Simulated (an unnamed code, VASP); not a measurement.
## Li2S: VASP beside the unnamed code

Wanted: the spread between two codes on one cell, functional and k mesh. The cell is taken from a series of VASP runs on this material, whose earlier steps may have relaxed, scaled or displaced it; both programs get it as it stands.

Main program and level: unnamed code; plane waves, with VASP 6.6.1 beside it; relaxation of cell and atoms at PBEsol and relaxation of cell and atoms at PBEsol with D3(BJ).

## (1) Set-up

It takes space group Fm-3m (No. 225, cubic). Conventional cell: a = 5.652 Å, b = 5.652 Å, c = 5.652 Å, α = 90.00°, β = 90.00°, γ = 90.00°. S has 8 Li at 2.45 Å nearest. Li has 4 S at 2.45 Å nearest. Farther neighbours and most contacts between anions are not listed.

Coordinates:

```cif
data_structure
_symmetry_space_group_name_H-M 'Fm-3m'
_symmetry_Int_Tables_number 225
_cell_length_a 5.6524
_cell_length_b 5.6524
_cell_length_c 5.6524
_cell_angle_alpha 90.000
_cell_angle_beta 90.000
_cell_angle_gamma 90.000
_cell_volume 180.59
loop_
_atom_site_label
_atom_site_type_symbol
_atom_site_symmetry_multiplicity
_atom_site_Wyckoff_symbol
_atom_site_fract_x
_atom_site_fract_y
_atom_site_fract_z
_atom_site_occupancy
S1 S 4 a 0.00000 0.00000 0.00000 1
Li1 Li 8 c 0.25000 0.25000 0.75000 1
```

## (2) the unnamed code: relaxation of cell and atoms, PBEsol

The unnamed code runs on its default PAW (the set named soft_2) files.

The relaxed volume is the usual yardstick between codes: its relative difference is about their pressure difference at one cell divided by the bulk modulus.

File input.yaml:

```yaml
crystal:
  lattice:
    - [0.0, 2.8261919172, 2.8261919172]
    - [2.8261919172, 0.0, 2.8261919172]
    - [2.8261919172, 2.8261919172, 0.0]
  atoms:
    - { symbol: S, position: [0.0, 0.0, 0.0] }
    - { symbol: Li, position: [0.75, 0.75, 0.75] }
    - { symbol: Li, position: [0.25, 0.25, 0.25] }
hamiltonian:
  xc: pbesol
  pseudopotentials: { kind: paw }
kpoints:
  mp_grid: { grid: [6, 6, 6] }
scf:
  occupations: { method: gaussian, width: 0.03 }
relax:
  f_tol: 0.01
  max_steps: 60
  cell: { stress_tol: 0.05 }
output:
  forces: true
  stress: true
```

Command:

```bash
dft run input.yaml --threads 4 --pin off --max-ram 9216MiB --backend cpu --events-out ev --progress --plain --runs-dir out
```

Numbers of over 12 decimals in the logs are rounded to 6 here.

Output:

```text
Engine: dft, aarch64-unknown-linux-gnu
Pseudopotentials: kind: paw
Pseudopotential: S, paw, valence charge 6, recommended cutoff 420 eV (normal), S.paw
Pseudopotential: Li, paw, valence charge 3, recommended cutoff 420 eV (normal), Li.paw
Functional definition: PBEsol
  exchange = pbesol_x
  correlation = pbesol_c
Crystal: 3 atoms, lattice volume = 45.148 Å³
Basis set: ecut = 420 eV, 893 PW (Γ), exchange–correlation on 54×54×54 points (8 copies of the dense FFT grid, shifted against one another)
Bands: 10, of which v1, the nominal top of the filled ones, is band 6 counted from 1 (5 counted from 0)
Symmetry: 48 space group operations
Space group: Fm-3m (ITA 225), of the structure as read, at distance tolerance 3.6e-5 Å
k-points: 16 of 216
Non-local potential: S, projectors of the file, l = 0: 2, l = 1: 2, l = 2: 2
Non-local potential: Li, projectors of the file, l = 0: 3, l = 1: 2, l = 2: 1
PAW form: soft (Blöchl's): semilocal exchange-correlation on the pseudo side does not see the compensation charge
PAW frozen core: S, regenerated for the run's functional, and the local potential with it (the file was generated under x = pbe(κ = 0.804, μ = 0.219515), c = pbe(β = 0.066725))
PAW one-centre angular grid: S, 110 points (default); XC on 64 Gauss nodes
PAW one-centre angular grid: Li, 110 points (default); XC on 64 Gauss nodes
Initial density: superposition of atomic densities (neutral atoms: chi_scale 0, normalization atom), corrected by the library's trained network
Initial wavefunctions: pseudopotential atomic-orbital guess
Functional: x = pbesol(κ = 0.804, μ = 0.123457), c = pbesol(β = 0.046)
SCF iter   1: F=—  HF=-1294.964776 eV  |F-HF|=—  |Δ(HF+E_count)|=         —  Δρ=3.14e-3  dr2=6.42e-3  ethr=1.77e-3  ⟨swp⟩=5.0  Hψ=1006  notcnv=0
preconditioner: auto → none  [insulator: Δε(μ)=3.144 eV  Ē_g=10.906 eV  σ=0.030 eV  W_gap=1.00  n_scr=8 (ndim 8)  ℏωp=15.6 eV  f_vac=0.001  D(μ)=0.00/eV (n_scr^D=0)  ε∞_Penn≈3.1]
SCF iter   2: F=—  HF=-1294.961328 eV  |F-HF|=—  |Δ(HF+E_count)|=   3.45e-3  Δρ=1.01e-3  dr2=2.28e-4  ethr=5.35e-5  ⟨swp⟩=2.6  Hψ=404  notcnv=0
SCF iter   3: F=—  HF=-1294.961139 eV  |F-HF|=—  |Δ(HF+E_count)|=   1.89e-4  Δρ=2.87e-4  dr2=2.96e-5  ethr=1.90e-6  ⟨swp⟩=2.0  Hψ=196  notcnv=0
SCF iter   4: F=—  HF=-1294.961078 eV  |F-HF|=—  |Δ(HF+E_count)|=   6.11e-5  Δρ=4.84e-5  dr2=5.80e-7  ethr=2.47e-7  ⟨swp⟩=2.8  Hψ=249  notcnv=0
iter 5 did not close the SCF: its close was put off for the readings that it lacked (scf_convergence_deferred on its scf_iter line)
SCF iter   5: F=-1294.961078 eV  HF=-1294.961078 eV  |F-HF|=2.85e-8  |Δ(HF+E_count)|=   3.07e-7  Δρ=7.23e-6  dr2=3.71e-8  ethr=4.83e-9  ⟨swp⟩=2.6  Hψ=232  notcnv=0
SCF iter   6: F=-1294.961078 eV  HF=-1294.961078 eV  |F-HF|=9.55e-12  |Δ(HF+E_count)|=   1.21e-8  Δρ=4.91e-7  dr2=1.13e-10  ethr=3.09e-10  ⟨swp⟩=2.2  Hψ=529  notcnv=0
SCF 1 converged in 6 iterations: F = -1294.961078 eV  dr2 = 1.13e-10
  greatest PAW one-centre occupation: 1.000 electrons in one spin orbital (limit 2), on the Li atom at site 2 (counted from 0), in its partial waves of l = 0
relax step   1: F+E_penalty+E_count = -1294.96107805 eV  Δ(F+E_penalty+E_count) = +0.000e0 eV  max|allowed force component| = 1.079e-17 eV/Å  Δτ_max = 0.0000 Å  P = +0.060 GPa  Ω = 45.148 Å³  (6 SCF iters, dr2 threshold 1.00e-7 eV, accepted)
[...]
relax step   2: F+E_penalty+E_count = -1294.96108724 eV  Δ(F+E_penalty+E_count) = -9.197e-6 eV  max|allowed force component| = 2.467e-17 eV/Å  Δτ_max = 0.0000 Å  P = +0.024 GPa  Ω = 45.186 Å³  energy of the carried Pulay correction = -9.015e-7 eV  (3 SCF iters, dr2 threshold 8.99e-9 eV, accepted)
[...]
relax step   3: F+E_penalty+E_count = -1294.96108841 eV  Δ(F+E_penalty+E_count) = -1.164e-6 eV  max|allowed force component| = 3.084e-17 eV/Å  Δτ_max = 0.0000 Å  P = +0.024 GPa  Ω = 45.186 Å³  stress off target by 2.39e-2 GPa  SCF on the basis re-selected at this cell (its energy is not comparable with the rows above)  (3 SCF iters)
basis re-selected at this cell: Δ(F+E_penalty+E_count) = -1.164e-6 eV, ΔP = -0.000 GPa vs the last step (what re-selecting the basis moved, of the pressure what is left beyond the Pulay correction that the steps carried, after the strain that the cell walked since its last selection, with what the two solves' SCF thresholds leave and, on support functions, any second-order correction that the steps lacked; it is no m [...]
SCF converged after 3 iterations
Free energy (F): -1294.961088 eV
Harris-Foulkes:  -1294.961088 eV  (|F-HF|=3.16e-11)
Internal energy: -1294.961088 eV  (E = F + TS)
E sigma→0 (E₀):  -1294.961088 eV
Fermi energy:    4.049701 eV
--- Per-component energies (eV) ---
  E_band       = -174.257076
  E_kinetic    = 152.726585
  E_local      = -363.881634  (includes V_loc(G=0)·N_el)
  E_nonlocal   = -37.746709
  E_hartree    = 110.021820
  E_xc         = -118.846797
  E_vxc        = -116.902983  (∫ρ·V_xc dr)
  E_paw        = -623.519875  (= ΣΔE_a)
  E_vpaw       = -28.496014  (= ΣTr[D̂ρ^β])
  E_aug_tail   = 0.000035  (compensation charges beyond the density's cutoff)
  E_ewald      = -413.776463
  E_core_change = 0.061949  (= ΣΔE_core)
  E_smearing   = -0.000000  (= −TS)
  E_closure    = 0.000000  (closes the sum)
  Σ components = -1294.961088   (vs F -1294.961088, Δ=0.00e0)
--- Forces (eV/Å), atoms counted from 1 ---
  atom   1  S      0.00000000    -0.00000000    -0.00000000
  atom   2  Li     0.00000000     0.00000000     0.00000000
  atom   3  Li    -0.00000000     0.00000000    -0.00000000
  max |Σ_I F_I| component: 9.25e-18 eV/Å
--- Stress (GPa, compression-positive) ---
        0.023853      -0.000000      -0.000000
       -0.000000       0.023853      -0.000000
       -0.000000       0.000000       0.023853
  P = ⅓ Tr σ = 0.0239 GPa (0.239 kbar)
--- Relaxed structure (2 steps of the walk, 2 accepted, 1 SCFs on fresh bases) ---
  F+E_penalty+E_count = -1294.96108841 eV   max|allowed force component| = 3.084e-17 eV/Å   (the final SCF, on the basis selected at the relaxed cell)
  cell:  # Å, volume = 45.1862 Å³
    - [0, 2.826997, 2.826997]
    - [2.826997, 0, 2.826997]
    - [2.826997, 2.826997, 0]
  atoms:
    - { symbol: S, position: [0, 0, 0] }
    - { symbol: Li, position: [0.750000, 0.750000, 0.750000] }
    - { symbol: Li, position: [0.25, 0.25, 0.25] }
```

Run time: 0.69 s. Hardware: 4 threads of Arm Neoverse V1, shared host; peak memory 0.29 GiB.

## (3) VASP: relaxation of cell and atoms, PBEsol

The same cell, functional, mesh and smearing now go to VASP, with its own data sets and cutoff.

Lines of VASP's logs that name or quote its potential files are left out.

File INCAR:

```
SYSTEM = Li2S
PREC = Accurate
ENCUT = 650
EDIFF = 1E-06
NELM = 100
ISMEAR = 0
SIGMA = 0.03
LREAL = .FALSE.
ALGO = Normal
GGA = PS
NBANDS = 12
LORBIT = 11
LWAVE = .FALSE.
LCHARG = .FALSE.
KPAR = 4
IBRION = 2
NSW = 50
ISIF = 3
EDIFFG = -0.006
```

File POSCAR:

```
Li2S
1.0
    0.0000000000      2.8261919172      2.8261919172
    2.8261919172      0.0000000000      2.8261919172
    2.8261919172      2.8261919172      0.0000000000
S Li
1 2
Direct
    0.0000000000      0.0000000000      0.0000000000
    0.7500000000      0.7500000000      0.7500000000
    0.2500000000      0.2500000000      0.2500000000
```

File KPOINTS:

```
Automatic mesh
0
Gamma
6 6 6
0 0 0
```

The projector-augmented-wave data sets are S and Li_sv (PBE family, release 64).

Command:

```bash
mpirun -np 4 vasp_std
```

Output:

```text
[banner, memory and clock lines left out]
running    4 mpi-ranks, on    1 nodes
 distrk:  each k-point on    1 cores,    4 groups
 distr:  one band on    1 cores,    1 groups

 POSCAR found type information on POSCAR S Li
 POSCAR found :  2 types and       3 ions
|                                                                             |
|               ----> ADVICE to this user running VASP <----                  |
|                                                                             |
|     You enforced a specific xc type in the INCAR file but a different       |
|     [... a line on the potential file left out ...]
|     I HOPE YOU KNOW WHAT YOU ARE DOING!                                     |
|                                                                             |

 LDA part: xc-table for (Slater+PW92), standard interpolation
 POSCAR, INCAR and KPOINTS ok, starting setup
 FFT: planning ... GRIDC
 FFT: planning ... GRID_SOFT
 FFT: planning ... GRID
 WAVECAR not read
 entering main loop
       N       E                     dE             d eps       ncg     rms          rms(c)
DAV:   1     0.498051193743E+02    0.49805E+02   -0.60861E+03   384   0.112E+03
DAV:   2    -0.508088105037E+01   -0.54886E+02   -0.52180E+02   444   0.221E+02
DAV:   3    -0.124428759355E+02   -0.73620E+01   -0.73233E+01   700   0.548E+01
DAV:   4    -0.126667247628E+02   -0.22385E+00   -0.22373E+00   552   0.122E+01
DAV:   5    -0.126713475078E+02   -0.46227E-02   -0.46221E-02   560   0.145E+00    0.362E+00
DAV:   6    -0.123971081979E+02    0.27424E+00   -0.45998E-01   456   0.287E+00    0.261E+00
DAV:   7    -0.123725251965E+02    0.24583E-01   -0.12172E-01   532   0.169E+00    0.151E+00
DAV:   8    -0.123769816202E+02   -0.44564E-02   -0.24577E-02   516   0.955E-01    0.585E-01
DAV:   9    -0.123766592221E+02    0.32240E-03   -0.76112E-04   536   0.178E-01    0.398E-01
DAV:  10    -0.123766970320E+02   -0.37810E-04   -0.93060E-04   420   0.175E-01    0.221E-01
DAV:  11    -0.123766849638E+02    0.12068E-04   -0.61648E-05   508   0.665E-02    0.837E-02
DAV:  12    -0.123766846289E+02    0.33489E-06   -0.34482E-06   532   0.156E-02
   1 F= -.12376685E+02 E0= -.12376685E+02  d E =-.123767E+02
 curvature:   0.00 expect dE= 0.000E+00 dE for cont linesearch  0.000E+00
 trial: gam= 0.00000 g(F)=  0.844E-46 g(S)=  0.119E-04 ort = 0.000E+00 (trialstep = 0.100E+01)
 search vector abs. value=  0.119E-04
 reached required accuracy - stopping structural energy minimisation
```

OUTCAR, selected parts (step 3):

```text
ion  position               nearest neighbor table
   1  0.000  0.000  0.000-   2 2.45   2 2.45   2 2.45   2 2.45   3 2.45   3 2.45   3 2.45   3 2.45

  LATTYP: Found a face centered cubic cell.
 ALAT       =     5.6523838344

 Subroutine GETGRP returns: Found 48 space group operations
 (whereof 48 operations were pure point group operations)

The static configuration has the point symmetry O_h .

 Found     16 irreducible k-points:

   k-points           NKPTS =     16   k-points in BZ     NKDIM =     16   number of bands    NBANDS=     12

   dimension x,y,z NGX =    36 NGY =   36 NGZ =   36
   dimension x,y,z NGXF=    72 NGYF=   72 NGZF=   72

   ENCUT  =  650.0 eV  47.77 Ry    6.91 a.u.   8.31  8.31  8.31*2*pi/ulx,y,z

   NELECT =      12.0000    total number of electrons

 k-points in reciprocal lattice and weights: Automatic mesh
   0.00000000  0.00000000  0.00000000       0.005
   0.16666667  0.00000000  0.00000000       0.037
   0.33333333  0.00000000  0.00000000       0.037
   0.50000000  0.00000000  0.00000000       0.019
   0.16666667  0.16666667  0.00000000       0.028
   0.33333333  0.16666667  0.00000000       0.111
   0.50000000  0.16666667  0.00000000       0.111
  -0.33333333  0.16666667  0.00000000       0.111
  -0.16666667  0.16666667  0.00000000       0.056
[...]
-0.33333333  0.33333333  0.16666667       0.111
  -0.33333333  0.50000000  0.16666667       0.056

 average (electrostatic) potential at core
       1 -87.7509       2 -61.1894       3 -61.1894

 E-fermi :   1.8264

 k-point     1 :       0.0000    0.0000    0.0000
  band No.  band energies     occupation
    ...
      2     -41.8377      2.00000
      3      -9.5205      2.00000
      4       1.5636      2.00000
      5       1.5636      2.00000
      6       1.5636      2.00000
      7       5.7898      0.00000
      8       7.7211      0.00000
      9       7.7211      0.00000
     10       7.7212      0.00000
     11      12.7593      0.00000
    ...

 k-point     2 :       0.1667    0.0000    0.0000
  band No.  band energies     occupation
    ...
      2     -41.8410      2.00000
      3      -9.4174      2.00000
      4       0.5620      2.00000
      5       1.4089      2.00000
      6       1.4089      2.00000
      7       6.4634      0.00000
      8       8.1043      0.00000
      9       8.1043      0.00000
     10       8.3624      0.00000
     11      11.4778      0.00000
    ...

 k-point     3 :       0.3333    0.0000    0.0000
  band No.  band energies     occupation
    ...
      2     -41.8496      2.00000
      3      -9.1893      2.00000
      4      -0.8566      2.00000
      5       1.1458      2.00000
      6       1.1458      2.00000
      7       7.2930      0.00000
      8       8.2424      0.00000
      9       8.2424      0.00000
     10       9.4893      0.00000
     11      11.9854      0.00000
    ...

  Total       -0.0157178     -0.0157178     -0.0157178      0.0000000      0.0000000      0.0000000
  in kB       -0.5577866     -0.5577866     -0.5577866      0.0000000      0.0000000      0.0000000
  external PRESSURE =      -0.5577866 kB  Pullay stress =       0.0000000 kB

  energy-cutoff  :      650.00
  volume of cell :       45.15
      direct lattice vectors                 reciprocal lattice vectors
     0.000000000  2.826191917  2.826191917    -0.176916506  0.176916506  0.176916506
     2.826191917  0.000000000  2.826191917     0.176916506 -0.176916506  0.176916506
     2.826191917  2.826191917  0.000000000     0.176916506  0.176916506 -0.176916506

 POSITION                                       TOTAL-FORCE (eV/Angst)
 -----------------------------------------------------------------------------------
      0.00000      0.00000      0.00000         0.000000      0.000000      0.000000
      4.23929      4.23929      4.23929         0.000000      0.000000      0.000000
      1.41310      1.41310      1.41310        -0.000000     -0.000000     -0.000000
 -----------------------------------------------------------------------------------
    total drift:                                0.000000      0.000000      0.000000

  FREE ENERGIE OF THE ION-ELECTRON SYSTEM (eV)
  ---------------------------------------------------
  free  energy   TOTEN  =       -12.3766846289 eV

  energy  without entropy=      -12.3766846289  energy(sigma->0) =      -12.37668463

 reached required accuracy - stopping structural energy minimisation

 total charge
# of ion       s       p       d       tot
------------------------------------------
    1        1.297   2.478   0.000   3.775
    2        2.023   0.067   0.000   2.090
    3        2.023   0.067   0.000   2.090
--------------------------------------------------
tot          5.343   2.611   0.000   7.954

[... 3 further parts left out ...]
```

CONTCAR:

```
Li2S
   1.00000000000000
     0.0000000000000000    2.8261919172000001    2.8261919172000001
     2.8261919172000001    0.0000000000000000    2.8261919172000001
     2.8261919172000001    2.8261919172000001    0.0000000000000000
  S               Li
     1     2
Direct
     0.0000000000000000    0.0000000000000000    0.0000000000000000
     0.7500000000000000    0.7500000000000000    0.7500000000000000
     0.2500000000000000    0.2500000000000000    0.2500000000000000
```

## (4) Comparison

Known differences besides the potentials themselves: both relaxations stop at a tolerance, which leaves soft axes loose, and VASP keeps its plane-wave basis; the cutoff is 420 eV in the unnamed code and 650 eV in VASP; the unnamed code makes its cores anew for this functional, VASP keeps those of its PBE data sets; VASP leaves aspherical gradient terms in its spheres out (LASPH is not set), the unnamed code keeps them; the unnamed code adds a Pulay correction to the stress that steers its cell, VASP none. Total energies have different zeros and are not compared.

Both answers:

| quantity | unnamed code | VASP | difference |
| --- | --- | --- | --- |
| volume (Å³) | 45.19 | 45.15 | +0.09 % |
| edge a after relaxation, in the typed setting (Å) | 3.998 | 3.997 | +0.03 % |

The walks stopped with 0.02 GPa left in the unnamed code and -0.06 GPa in VASP; each walk ends within a tolerance, so the volume difference is uncertain by about these residues over the bulk modulus, most in soft cells.

(Continued in part 2 of 2.)

[Lines on the potential files, build, host, timing and source positions are cut from VASP's logs without a mark.]

[Logs are printed without paths, hosts, clocks, repeated set-up lines and the standing remarks that a program may print on its own settings, such as how far it seeks lower states.]

[Hosts, paths, dates, database ids (printed as entryN), source tags and the programs' standing remarks are cut or masked in the printed files.]
